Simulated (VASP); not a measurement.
# HBr (Cm) in VASP: further runs, part 2 of 2

VASP 6.6.1. The steps go on from the part before.

## (3) Single point, PBE+D3(BJ) (atom 3 (Br) moved by (+0.300, +0.000) A along y and z)

INCAR

```
PREC = Accurate ; ENCUT = 520
EDIFF = 1E-7 ; ISMEAR = 0
SIGMA = 0.05 ; LREAL = F
LASPH = T ; NELM = 100
ALGO = Normal ; ISIF = 2
LWAVE = F ; LCHARG = F
GGA = PE ; IVDW = 12
NBANDS = 16
```

KPOINTS

```
Automatic mesh
0
Gamma
  6 6 4
```

POSCAR

```
HBr
1.0
    3.0600000000     -2.7200000000      0.0000000000
    3.0600000000      2.7200000000      0.0000000000
    0.0000000000      0.0000000000      5.6140000000
H Br
2 2
Direct
    0.9250000000      0.0750000000      0.8210000000
    0.0750000000      0.9250000000      0.3210000000
    0.6948529412      0.3051470588      0.0000000000
    0.2500000000      0.7500000000      0.5000000000
```

Potentials or basis: VASP PAW PBE potentials, release 64 (H, Br).

Launch:

```console
> cat potpaw_PBE.64/H/POTCAR potpaw_PBE.64/Br/POTCAR > POTCAR
> mpirun -np 1 vasp_std > vasp.out
```

OUTCAR:

```text
PREC = Accurate
   ENCUT = 520
   EDIFF = 1E-7
   ISMEAR = 0
   LREAL = F
   LASPH = T
   NELM = 100
   ISIF = 2
   GGA = PE
   IVDW = 12
 IVDW          = 12

 ion  position               nearest neighbor table
   1  0.925  0.075  0.821-   3 1.61
   2  0.075  0.925  0.321-   4 1.38
   3  0.695  0.305  0.000-   1 1.61
   4  0.250  0.750  0.500-   2 1.38

  LATTYP: Found a base centered orthorhombic cell.
 ALAT       =     5.4400000000
 B/A-ratio  =     1.1250000000
 C/A-ratio  =     1.0319852941

  Lattice vectors:

 A1 = (  -3.0600000000,  -2.7200000000,   0.0000000000)
 A2 = (   3.0600000000,  -2.7200000000,   0.0000000000)
 A3 = (   0.0000000000,   0.0000000000,   5.6140000000)

Analysis of symmetry for initial positions (statically):
=====================================================================
 Subroutine PRICEL returns:
 Original cell was already a primitive cell.

 Routine SETGRP: Setting up the symmetry group for a
 base centered orthorhombic supercell.

 Subroutine GETGRP returns: Found  2 space group operations
 (whereof  2 operations were pure point group operations)
 out of a pool of  8 trial point group operations.

The static configuration has the point symmetry C_1h.

Analysis of symmetry for dynamics (positions and initial velocities):
=====================================================================
 Subroutine PRICEL returns:
 Original cell was already a primitive cell.

 Routine SETGRP: Setting up the symmetry group for a
 base centered orthorhombic supercell.

 Subroutine GETGRP returns: Found  2 space group operations
 (whereof  2 operations were pure point group operations)
 out of a pool of  8 trial point group operations.

The dynamic configuration has the point symmetry C_1h.
[... 120 lines left out ...]
   IALGO  =     38    algorithm
   IMIX   =      4    mixing-type and parameters
     AMIX     =   0.40;   BMIX     =  1.00
     AMIX_MAG =   1.60;   BMIX_MAG =  1.00
  volume/ion in A,a.u.               =      23.36       157.66
  Fermi-wavevector in a.u.,A,eV,Ry     =   0.909042  1.717840 11.243273  0.826357
  Thomas-Fermi vector in A             =   2.033040
   LORBIT       =      0    0 simple, 1 ext, 2 COOP (PROOUT), +10 PAW based schemes
   GGA     = PE    functional components
   LHFCALC =     F    Hartree Fock is set to
   AEXX    =    0.0000 exact exchange contribution
   IVDW    =    12    specifies the selected vdW correction
   LEPSILON=     F    determine dielectric tensor
   LRPA    =     F    only Hartree local field effects (RPA)
 non-spin polarized calculation
 Gauss-broadening in eV      SIGMA  =   0.05
  energy-cutoff  :      520.00
  volume of cell :       93.45
 maximum number of plane-waves:      2534
   NGX = 15   NGY = 15   NGZ = 21

 number of electron      15.9999997 magnetization

 Free energy of the ion-electron system (eV)
  ---------------------------------------------------
  ext. energy  EPLUGINS =         0.00000000
  ---------------------------------------------------
  free energy    TOTEN  =       -10.73106878 eV

  energy without entropy =      -10.73106878  energy(sigma->0) =      -10.73106878

 E-fermi :  -1.6786     XC(G=0):  -7.1694

 val. band max:       -1.9084285005   @ k =   0.0000   0.0000   0.0000
 cond. band min:       2.0297719152   @ k =   0.0000   0.0000   0.0000
 fundamental gap:      3.9382004157
 Fermi energy:        -1.6786014269

 k-point     1 :       0.0000    0.0000    0.0000
  band No.  band energies     occupation
      1     -16.2241      2.00000
      2     -15.3208      2.00000
      3      -6.6539      2.00000
      4      -5.6879      2.00000
      5      -2.6846      2.00000
      6      -2.4722      2.00000
[... 433 lines left out ...]
      3      -6.6948      2.00000
      4      -5.8335      2.00000
      5      -3.4654      2.00000
      6      -2.9001      2.00000
[... 8 lines left out ...]
     15       8.8132      0.00000
     16       9.9498      0.00000

 [... further k-points ...]

------------------------ aborting loop because EDIFF is reached ----------------------------------------

 Edisp (eV)   -0.42638

 E8    (eV) :    -0.1544

  FORCE on cell =-STRESS in cart. coord.  units (eV):
  Direction    XX          YY          ZZ          XY          YZ          ZX
  --------------------------------------------------------------------------------------
  -------------------------------------------------------------------------------------
  Total       0.04001    -1.49791    -0.57565     0.00000    -2.98913     0.00000
  in kB       0.68589   -25.68049    -9.86913     0.00000   -51.24630     0.00000
  external pressure =      -11.62 kB  Pullay stress =        0.00 kB

 VOLUME and BASIS-vectors are now :
 -----------------------------------------------------------------------------
  energy-cutoff  :      520.00
  volume of cell :       93.45
      direct lattice vectors                 reciprocal lattice vectors
     3.060000000 -2.720000000  0.000000000     0.163398693 -0.183823529  0.000000000
     3.060000000  2.720000000  0.000000000     0.163398693  0.183823529  0.000000000
     0.000000000  0.000000000  5.614000000     0.000000000  0.000000000  0.178126113

 POSITION                                       TOTAL-FORCE (eV/Angst)
 -----------------------------------------------------------------------------------
      3.06000     -2.31200      4.60909         0.000000      1.626184      1.192882
      3.06000      2.31200      1.80209         0.000000      1.177270     -1.160859
      3.06000     -1.06000      0.00000         0.000000     -1.847284     -1.314566
      3.06000      1.36000      2.80700         0.000000     -0.956171      1.282543
 -----------------------------------------------------------------------------------
    total drift:                               -0.000000      0.000061      0.000052

  FREE ENERGIE OF THE ION-ELECTRON SYSTEM (eV)
  ---------------------------------------------------
  free  energy   TOTEN  =       -11.1574494887 eV

  energy  without entropy=      -11.1574494887  energy(sigma->0) =      -11.15744949
```

OSZICAR:

```text
N       E                     dE             d eps       ncg     rms          rms(c)
DAV:   1     0.828640013791E+02    0.82864E+02   -0.61348E+03  1504   0.807E+02
DAV:   2    -0.392229758781E+01   -0.86786E+02   -0.80961E+02  2136   0.145E+02
DAV:   3    -0.108006318614E+02   -0.68783E+01   -0.68568E+01  1928   0.473E+01
DAV:   4    -0.108594671967E+02   -0.58835E-01   -0.58830E-01  1880   0.526E+00
DAV:   5    -0.108599263597E+02   -0.45916E-03   -0.45916E-03  1952   0.468E-01    0.840E+00
DAV:   6    -0.107568000746E+02    0.10313E+00   -0.74959E-02  1592   0.157E+00    0.461E+00
DAV:   7    -0.107297297072E+02    0.27070E-01   -0.92063E-02  1664   0.176E+00    0.515E-01
DAV:   8    -0.107307188247E+02   -0.98912E-03   -0.62489E-03  1840   0.497E-01    0.232E-01
DAV:   9    -0.107310021842E+02   -0.28336E-03   -0.41060E-04  1792   0.132E-01    0.610E-02
DAV:  10    -0.107310475637E+02   -0.45380E-04   -0.10918E-04  1640   0.664E-02    0.135E-02
DAV:  11    -0.107310658375E+02   -0.18274E-04   -0.14421E-05  1760   0.269E-02    0.129E-02
DAV:  12    -0.107310677592E+02   -0.19216E-05   -0.14566E-06  1872   0.799E-03    0.303E-03
DAV:  13    -0.107310687059E+02   -0.94669E-06   -0.88736E-07  1584   0.619E-03    0.108E-03
DAV:  14    -0.107310687833E+02   -0.77493E-07   -0.73142E-08  1472   0.185E-03
   1 F= -.11157449E+02 E0= -.11157449E+02  d E =-.130670E-12
```

It took 35 s on 1 thread of Intel Xeon 6975P-C (Granite Rapids), shared host; peak memory 0.22 GiB.

What came out:

```yaml
Free_energy: -11.1574 eV
Pressure: -1.2 GPa
Largest_force: 2.267 eV/Å
Band_gap_on_the_k_mesh: 3.94 eV, direct
Dispersion_energy_per_atom: -0.107 eV
```

Forces in eV/Å, atoms in the order of the input:
```
H    0.000  1.626  1.193
H    0.000  1.177 -1.161
Br   0.000 -1.847 -1.315
Br   0.000 -0.956  1.283
```

Caveat: forces of over 1 eV/Å show positions far from the minimum, so gaps and moduli don't describe the material at rest.
